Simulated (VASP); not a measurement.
Here is a VASP 6.6.1 calculation.

INCAR

```
  PREC = Accurate
  ENCUT = 520
  EDIFF = 1E-6
  ISMEAR = -5
  SIGMA = 0.1
  LREAL = F
  LASPH = T
  NELM = 100
  ALGO = Fast
  ISIF = 2
  LWAVE = F
  LCHARG = T
  GGA = PE
  LELF = T
  LVHAR = T
  NBANDS = 30
```

KPOINTS

```
regular mesh
0
Gamma
  3 3 3
```

Contents of POSCAR:

```
CsGeI3
1.0
    4.1790992358      2.4128040687      3.5366000000
   -4.1790992358      2.4128040687      3.5366000000
    0.0000000000     -4.8256081375      3.5366000000
Cs Ge I
1 1 3
Direct
    0.0100000000      0.0100000000      0.0100000000
    0.5394300000      0.5394300000      0.5394300000
    0.5069300000      0.9987400000      0.5069300000
    0.5069300000      0.5069300000      0.9987400000
    0.9987400000      0.5069300000      0.5069300000
```

Potentials or basis: VASP PAW PBE potentials, release 64 (Cs_sv, Ge_d, I).

Run with:

```sh
$ cat potpaw_PBE.64/Cs_sv/POTCAR potpaw_PBE.64/Ge_d/POTCAR potpaw_PBE.64/I/POTCAR > POTCAR
$ mpirun -np 1 vasp_std > vasp.out
```

(1) Estimate the pressure.

(2) What does it give for the largest force?

## Answers

(1) 0.7 GPa.

(2) 0.395 eV/Å.

The PBE single point behind this (5 atoms in its input) took 30 s of wall time on one MPI rank of Intel Xeon 6975P-C (Granite Rapids). The host was shared with other jobs.
